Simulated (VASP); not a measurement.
# Mg8O9 (a cell with a defect) in VASP: molecular dynamics with PBEsol

Aim: the molecular dynamics of Mg8O9 (a cell with a defect) with PBEsol.

Program: VASP 6.6.1. These are calculated values, not measurements. Logs are shortened: lines on timing, memory, paths and dates and some standing lists are left out, and cuts for length are marked.

**1. The cell of the first run**

The cell holds a defect, 17 atoms: a = 5.508 Å, b = 5.508 Å, c = 5.508 Å, α = 60.00°, β = 60.00°, γ = 60.00°.

**2. Molecular dynamics, PBEsol, collinear spin, zero start**

Input file INCAR:

```
SYSTEM = Mg8O9
  ALGO = Fast
  EDIFF = 1E-5
  ENCUT = 520
  GGA = PS
  IBRION = 0
  ISIF = 2
  ISMEAR = -1
  ISPIN = 2
  ISYM = 0
  LANGEVIN_GAMMA = 50 50
  LASPH = .TRUE.
  LCHARG = .FALSE.
  LORBIT = 11
  LREAL = Auto
  LWAVE = .FALSE.
  MAGMOM = 0 0 0 0 0 0 0 0 0 0 0 0 0 0 0 0 0
  MDALGO = 3
  NBANDS = 53
  NELM = 150
  NELMIN = 4
  NSW = 40
  POTIM = 1.0
  PREC = Accurate
  RANDOM_SEED = 685847 0 0
  SIGMA = 0.05
  TEBEG = 1200.0
  TEEND = 1200.0
```

Input file KPOINTS:

```
k-points
0
G
  2 2 2
  0 0 0
```

Input file POSCAR:

```
Mg8O9
1.0
    0.0000000000      3.8950000000      3.8950000000
    3.8950000000      0.0000000000      3.8950000000
    3.8950000000      3.8950000000      0.0000000000
Mg O
8 9
Direct
    0.0195059600     -0.0052766000     -0.0101586100
   -0.0100155200      0.0318773400      0.4954108600
    0.0027431400      0.5114720800     -0.0268035100
   -0.0099091600      0.4816724100      0.4955816900
    0.5251999700      0.0319279900     -0.0394215700
    0.5123393600      0.0017566500      0.4829965800
    0.5250236800      0.4815036600     -0.0394806300
    0.4956346700      0.5185762800      0.4660183700
    0.2575709000      0.2566642600      0.2281189300
    0.2576369300      0.2566753300      0.7280196500
    0.1361560000      0.7567488600      0.3494482800
    0.2574914300      0.7566213400      0.7279642300
    0.7576278400      0.2565119500      0.2280275700
    0.7576851200      0.2566768600      0.7279780700
    0.7575860700      0.7565571400      0.2280968300
    0.7575899600      0.7565990800      0.7278925200
    0.3795611400      0.7567999600      1.1060080500
```

Potentials or basis: VASP PAW PBE potentials, release 64 (Mg, O).

Started as:

```console
> cat potpaw_PBE.64/Mg/POTCAR potpaw_PBE.64/O/POTCAR > POTCAR
> mpirun -np 1 vasp_std > vasp.out
```

OUTCAR:

```text
SYSTEM = Mg8O9
   EDIFF = 1E-5
   ENCUT = 520
   GGA = PS
   IBRION = 0
   ISIF = 2
   ISMEAR = -1
   ISPIN = 2
   ISYM = 0
   LASPH = .TRUE.
   LORBIT = 11
   LREAL = Auto
   NELM = 150
   NELMIN = 4
   NSW = 40
   POTIM = 1.0
   PREC = Accurate
   TEBEG = 1200.0

 ion  position               nearest neighbor table
   1  0.020  0.995  0.990-  13 1.95  12 1.95  10 1.95  15 1.95  11 1.97  17 1.97  14 2.04   5 2.71
                             4 2.71   2 2.71   7 2.71   6 2.75   6 2.76   3 2.76   3 2.76   7 2.81
   2  0.990  0.032  0.495-  11 1.72  14 1.78   9 1.92  13 1.95  12 1.96  16 1.98   4 2.48   5 2.56
                            17 2.63   8 2.71   1 2.71   6 2.75   3 2.75   3 2.76   6 2.77   1 2.81
   3  0.003  0.511  0.973-  16 1.91  12 1.95  10 1.95  15 1.95  13 1.95   9 1.99   4 2.75   5 2.75
                             7 2.75   8 2.75   2 2.75   8 2.75   1 2.76   1 2.76   2 2.76   7 2.76
   4  0.990  0.482  0.496-  11 1.72  14 1.78   9 1.93  15 1.95  10 1.95  16 1.98   2 2.48   7 2.56
                            17 2.63   1 2.71   8 2.71   3 2.75   6 2.75   6 2.77   3 2.77   8 2.81
   5  0.525  0.032  0.961-  17 1.71  14 1.78   9 1.92  15 1.95  10 1.96  16 1.99   7 2.48   2 2.56
                            11 2.62   1 2.71   8 2.71   3 2.75   6 2.75   6 2.76   3 2.77   8 2.81
   6  0.512  0.002  0.483-  16 1.91  10 1.95  12 1.95  13 1.95  15 1.95   9 1.99   7 2.75   4 2.75
                             2 2.75   1 2.75   5 2.75   1 2.76   8 2.76   8 2.76   5 2.76   4 2.77
   7  0.525  0.482  0.961-  17 1.72  14 1.78   9 1.92  12 1.96  13 1.96  16 1.98   5 2.48   4 2.56
                            11 2.62   1 2.71   8 2.71   6 2.75   3 2.75   3 2.76   6 2.77   8 2.81
   8  0.496  0.519  0.466-  10 1.95  15 1.95  12 1.95  13 1.95  11 1.97  17 1.97  14 2.04   2 2.71
                             5 2.71   7 2.71   4 2.71   3 2.75   3 2.75   6 2.76   6 2.76   4 2.81
   9  0.258  0.257  0.228-   5 1.92   7 1.92   2 1.92   4 1.93   6 1.99   3 1.99
  10  0.258  0.257  0.728-   6 1.95   3 1.95   8 1.95   1 1.95   4 1.95   5 1.96
  11  0.136  0.757  0.349-  17 1.34   2 1.72   4 1.72   8 1.97   1 1.97   7 2.62   5 2.62
  12  0.257  0.757  0.728-   3 1.95   6 1.95   1 1.95   8 1.95   2 1.96   7 1.96
  13  0.758  0.257  0.228-   6 1.95   3 1.95   1 1.95   8 1.95   2 1.95   7 1.96
  14  0.758  0.257  0.728-   5 1.78   2 1.78   7 1.78   4 1.78   1 2.04   8 2.04
  15  0.758  0.757  0.228-   3 1.95   6 1.95   8 1.95   1 1.95   5 1.95   4 1.95
  16  0.758  0.757  0.728-   6 1.91   3 1.91   4 1.98   7 1.98   2 1.98   5 1.99
  17  0.380  0.757  0.106-  11 1.34   5 1.71   7 1.72   8 1.97   1 1.97   2 2.63   4 2.63

IMPORTANT INFORMATION: All symmetrisations will be switched off!
NOSYMM: (Re-)initialisation of all symmetry stuff for point group C_1.

----------------------------------------------------------------------------------------

                                     Primitive cell

  volume of cell :     118.1823

  direct lattice vectors                    reciprocal lattice vectors
     0.000000000  3.895000000  3.895000000    -0.128369705  0.128369705  0.128369705
     3.895000000  0.000000000  3.895000000     0.128369705 -0.128369705  0.128369705
     3.895000000  3.895000000  0.000000000     0.128369705  0.128369705 -0.128369705

  length of vectors
     5.508361825  5.508361825  5.508361825     0.222342851  0.222342851  0.222342851

  position of ions in fractional coordinates (direct lattice)
     0.019505960  0.994723400  0.989841390
     0.989984480  0.031877340  0.495410860
     0.002743140  0.511472080  0.973196490
     0.990090840  0.481672410  0.495581690
     0.525199970  0.031927990  0.960578430
     0.512339360  0.001756650  0.482996580
[... 9 lines left out ...]
     0.757589960  0.756599080  0.727892520
     0.379561140  0.756799960  0.106008050

  ion indices of the primitive-cell ions
   primitive index   ion index
                 1           1
                 2           2
                 3           3
                 4           4
                 5           5
                 6           6
[... 9 lines left out ...]
                16          16
                17          17

----------------------------------------------------------------------------------------

 KPOINTS: k-points

Automatic generation of k-mesh.
 Grid dimensions read from file:
 generate k-points for:    2    2    2

 Generating k-lattice:

  Cartesian coordinates                     Fractional coordinates (reciprocal lattice)
    -0.064184852  0.064184852  0.064184852     0.500000000  0.000000000  0.000000000
     0.064184852 -0.064184852  0.064184852     0.000000000  0.500000000  0.000000000
     0.064184852  0.064184852 -0.064184852     0.000000000  0.000000000  0.500000000

  Length of vectors
     0.111171425  0.111171425  0.111171425

  Shift w.r.t. Gamma in fractional coordinates (k-lattice)
     0.000000000  0.000000000  0.000000000

 Subroutine IBZKPT returns following result:
 ===========================================

 Found      8 irreducible k-points:

 Following reciprocal coordinates:
            Coordinates               Weight
  0.000000  0.000000  0.000000      1.000000
[... 21 lines left out ...]
   LSORBIT =      F    spin-orbit coupling
   LASPH  =      T    aspherical Exc in radial PAW
   ENCUT  =  520.0 eV  38.22 Ry    6.18 a.u.  10.24 10.24 10.24*2*pi/ulx,y,z
   NELM   =    150;   NELMIN=  4; NELMDL= -5     # of ELM steps
   EDIFF  = 0.1E-04   stopping-criterion for ELM
   LREAL  =      T    real-space projection
   EDIFFG = 0.1E-03   stopping-criterion for IOM
   NSW    =     40    number of steps for IOM
   IBRION =      0    ionic relax: 0-MD 1-quasi-New 2-CG
   NFREE  =      0    steps in history (QN), initial steepest desc. (CG)
   ISIF   =      2    stress and relaxation
   ISYM   =      0    0-nonsym 1-usesym 2-fastsym
   POTIM  = 1.0000    time-step for ionic-motion
   TEBEG  = 1200.0;   TEEND  =1200.0 temperature during run
   PSTRESS=    0.0 pullay stress
   NELECT =      70.0000    total number of electrons
   NUPDOWN=      -1.0000    fix difference up-down
   EMIN   =  10.00;   EMAX   =-10.00  energy-range for DOS
   EFERMI =   0.00;   METHOD = LEGACY
   ISMEAR =    -1;   SIGMA  =   0.05  broadening in eV -4-tet -1-fermi 0-gaus
   EFERMI_NEDOS =   21; number of points for ismear=-14 and -15
   IALGO  =     68    algorithm
   IMIX   =      4    mixing-type and parameters
     AMIX     =   0.40;   BMIX     =  1.00
     AMIX_MAG =   1.60;   BMIX_MAG =  1.00
  volume/ion in A,a.u.               =       6.95        46.91
  Fermi-wavevector in a.u.,A,eV,Ry     =   1.374854  2.598098 25.718068  1.890225
  Thomas-Fermi vector in A             =   2.500243
   LORBIT       =     11    0 simple, 1 ext, 2 COOP (PROOUT), +10 PAW based schemes
   GGA     = PS    functional components
   LHFCALC =     F    Hartree Fock is set to
   AEXX    =    0.0000 exact exchange contribution
   IVDW    =     0    specifies the selected vdW correction
   LEPSILON=     F    determine dielectric tensor
   LRPA    =     F    only Hartree local field effects (RPA)
 molecular dynamics for ions
 spin polarized calculation
 RMM-DIIS sequential band-by-band and
  energy-cutoff  :      520.00
  volume of cell :      118.18
 maximum number of plane-waves:      3218
 NGX is ok and might be reduce to    42
   NGX = 21   NGY = 21   NGZ = 21

--------------------------------------- Ionic step        1  -------------------------------------------

 number of electron      69.9999996 magnetization       0.0000000

 number of electron      69.9999996 magnetization      -0.0000000

 Free energy of the ion-electron system (eV)
  ---------------------------------------------------
  ext. energy  EPLUGINS =         0.00000000
  ---------------------------------------------------
  free energy    TOTEN  =       -92.66329006 eV

  energy without entropy =      -92.66329006  energy(sigma->0) =      -92.66329006

------------------------ aborting loop because EDIFF is reached ----------------------------------------

  FORCE on cell =-STRESS in cart. coord.  units (eV):
  Direction    XX          YY          ZZ          XY          YZ          ZX
  --------------------------------------------------------------------------------------
  -------------------------------------------------------------------------------------
  Total       77.5043261     53.2017115     77.5106269      0.0055581     -0.0158329     -1.0494188
  in kB     1050.7130961    721.2466427   1050.7985141      0.0753505     -0.2146444    -14.2267940
  external PRESSURE =     940.9194176 kB  Pullay stress =       0.0000000 kB
[... 164 lines left out ...]
  ENERGY OF THE ELECTRON-ION-THERMOSTAT SYSTEM (eV)
  ---------------------------------------------------
% ion-electron   TOTEN  =       -92.530249  see above
  kinetic energy EKIN   =         2.455559
  kin. lattice  EKIN_LAT=         0.000000  (temperature 1117.47 K)
  nose potential ES     =         0.000000
  nose kinetic   EPS    =         0.000000
  ---------------------------------------------------
  total energy   ETOTAL =       -90.074689 eV

[... ionic steps 4 to 37 ...]

--------------------------------------- Ionic step       38  -------------------------------------------

 number of electron      70.0000000 magnetization      -0.0000000

 number of electron      70.0000000 magnetization       0.0000000
[... 123 lines left out ...]
 number of electron      70.0000000 magnetization       0.0000000

 number of electron      70.0000000 magnetization      -0.0000000

 Free energy of the ion-electron system (eV)
  ---------------------------------------------------
  ext. energy  EPLUGINS =         0.00000000
  ---------------------------------------------------
  free energy    TOTEN  =       -90.53788459 eV

  energy without entropy =      -90.53788459  energy(sigma->0) =      -90.53788459

 E-fermi :   8.3632     XC(G=0): -12.7859

 val. band max:        7.2265945987   @ k =   0.5000   0.0000   0.5000
 cond. band min:      12.4149562595   @ k =   0.0000   0.0000   0.5000
 fundamental gap:      5.1883616608
 Fermi energy:         8.3632439911

 spin component 1

 k-point     1 :       0.0000    0.0000    0.0000
  band No.  band energies     occupation
      1     -16.6980      1.00000
      2     -13.0142      1.00000
      3     -11.8037      1.00000
      4     -11.4136      1.00000
      5     -11.0130      1.00000
      6     -10.6519      1.00000
[... 389 lines left out ...]
     46      18.2909      0.00000
     47      18.7231      0.00000
 Fermi energy:         8.3632439911

 spin component 2

 k-point     1 :       0.0000    0.0000    0.0000
  band No.  band energies     occupation
      1     -16.6980      1.00000
      2     -13.0142      1.00000
      3     -11.8038      1.00000
      4     -11.4136      1.00000
      5     -11.0130      1.00000
      6     -10.6519      1.00000
[... 389 lines left out ...]
     46      18.2909      0.00000
     47      18.7230      0.00000
 [bands above 47 left out]

------------------------ aborting loop because EDIFF is reached ----------------------------------------

  FORCE on cell =-STRESS in cart. coord.  units (eV):
  Direction    XX          YY          ZZ          XY          YZ          ZX
  --------------------------------------------------------------------------------------
  -------------------------------------------------------------------------------------
  Total       78.1871399     58.1829979     79.4978102      1.2423515     -0.8588717      0.7782544
  in kB     1059.9698870    788.7771030   1077.7384243     16.8423501    -11.6435784     10.5506644
  external PRESSURE =     975.4951381 kB  Pullay stress =       0.0000000 kB
[... 38 lines left out ...]
  ENERGY OF THE ELECTRON-ION-THERMOSTAT SYSTEM (eV)
  ---------------------------------------------------
% ion-electron   TOTEN  =       -90.537885  see above
  kinetic energy EKIN   =         2.403982
  kin. lattice  EKIN_LAT=         0.000000  (temperature 1094.00 K)
  nose potential ES     =         0.000000
  nose kinetic   EPS    =         0.000000
  ---------------------------------------------------
  total energy   ETOTAL =       -88.133902 eV

 total charge

# of ion       s       p       d       tot
------------------------------------------
    1        0.197   0.294   0.167   0.658
    2        0.225   0.332   0.181   0.738
    3        0.190   0.270   0.139   0.599
    4        0.240   0.363   0.207   0.810
    5        0.221   0.330   0.181   0.732
    6        0.198   0.286   0.151   0.634
[... 9 lines left out ...]
   16        1.554   3.690   0.000   5.244
   17        1.605   3.649   0.000   5.253
--------------------------------------------------
tot         15.779  35.791   1.372  52.941

 magnetization (x)

# of ion       s       p       d       tot
------------------------------------------
    1       -0.000  -0.000  -0.000  -0.000
    2       -0.000  -0.000  -0.000  -0.000
    3        0.000   0.000   0.000   0.000
    4       -0.000  -0.000  -0.000  -0.000
    5       -0.000  -0.000  -0.000  -0.000
    6        0.000   0.000   0.000   0.000
[... 9 lines left out ...]
   16       -0.000  -0.000   0.000  -0.000
   17        0.000   0.000   0.000   0.000
--------------------------------------------------
tot         -0.000  -0.000  -0.000  -0.000
```

Run time: 50 min. Hardware: 1 thread of Oxide Virtual Turin-like, shared host; peak memory 0.43 GiB.

Results:

```yaml
Valence_electrons_inside_the_program's_atomic_spheres: Mg 0.66, 0.74, 0.60, 0.81, 0.73, 0.63, 0.79, 0.59; O 5.26, 5.24, 5.28, 5.21, 5.29, 5.36, 5.25 (each value once)
```

Step by step:
| step | potential energy change (eV) | largest force (eV/Å) | pressure (GPa) | volume (Å³) | temperature (K) |
| --- | --- | --- | --- | --- | --- |
| 1 | 0.0000 | 0.2866 | 94.09 | 118.18 | 1189 |
| 2 | 0.0345 | 0.6613 | 94.31 | 118.18 | 1199 |
| 3 | 0.1330 | 1.0541 | 94.64 | 118.18 | 1117 |
| 4 | 0.2771 | 1.5111 | 95.03 | 118.18 | 992 |
| 5 | 0.4584 | 2.0353 | 95.54 | 118.18 | 891 |
| 6 | 0.6575 | 2.6092 | 96.08 | 118.18 | 865 |
| 7 | 0.8741 | 3.0628 | 96.66 | 118.18 | 726 |
| 8 | 1.0703 | 3.5819 | 97.18 | 118.18 | 576 |
| 9 | 1.2583 | 4.2293 | 97.70 | 118.18 | 491 |
| 10 | 1.3865 | 4.4406 | 98.08 | 118.18 | 435 |
| 11 | 1.4830 | 4.4488 | 98.37 | 118.18 | 425 |
| 12 | 1.5591 | 4.2476 | 98.60 | 118.18 | 473 |
| 13 | 1.6191 | 4.1507 | 98.77 | 118.18 | 577 |
| 14 | 1.6798 | 4.2346 | 99.01 | 118.18 | 714 |
| 15 | 1.7269 | 4.4420 | 99.16 | 118.18 | 822 |
| 16 | 1.6965 | 4.4133 | 99.05 | 118.18 | 869 |
| 17 | 1.6471 | 4.1691 | 98.94 | 118.18 | 856 |
| 18 | 1.6093 | 3.8372 | 98.87 | 118.18 | 856 |
| 19 | 1.5655 | 3.7104 | 98.80 | 118.18 | 883 |
| 20 | 1.5274 | 3.5262 | 98.75 | 118.18 | 930 |
| 21 | 1.4920 | 3.5474 | 98.72 | 118.18 | 935 |
| 22 | 1.5023 | 3.9186 | 98.82 | 118.18 | 1014 |
| 23 | 1.5471 | 4.4253 | 99.00 | 118.18 | 1080 |
| 24 | 1.5703 | 4.4733 | 99.06 | 118.18 | 1033 |
| 25 | 1.5888 | 4.4219 | 99.06 | 118.18 | 949 |
| 26 | 1.6283 | 4.3220 | 99.12 | 118.18 | 907 |
| 27 | 1.6134 | 4.1046 | 98.95 | 118.18 | 1010 |
| 28 | 1.6160 | 4.1991 | 98.82 | 118.18 | 1050 |
| 29 | 1.6139 | 4.5534 | 98.61 | 118.18 | 926 |
| 30 | 1.6232 | 4.6942 | 98.44 | 118.18 | 789 |
| 31 | 1.6656 | 4.6661 | 98.36 | 118.18 | 773 |
| 32 | 1.7174 | 4.2682 | 98.21 | 118.18 | 771 |
| 33 | 1.7582 | 3.7747 | 98.04 | 118.18 | 796 |
| 34 | 1.7882 | 3.2599 | 97.86 | 118.18 | 920 |
| 35 | 1.8356 | 3.3517 | 97.72 | 118.18 | 1022 |
| 36 | 1.8557 | 3.2783 | 97.53 | 118.18 | 1038 |
| 37 | 1.8847 | 3.4604 | 97.35 | 118.18 | 1026 |
| 38 | 1.9321 | 3.7817 | 97.28 | 118.18 | 1001 |
| 39 | 2.0121 | 4.0163 | 97.36 | 118.18 | 1024 |
| 40 | 2.1254 | 4.2335 | 97.55 | 118.18 | 1094 |

Caveat: the k points lie up to 0.70 Å⁻¹ apart; the PAW data sets were made with another functional, which shifts forces and pressure a little.
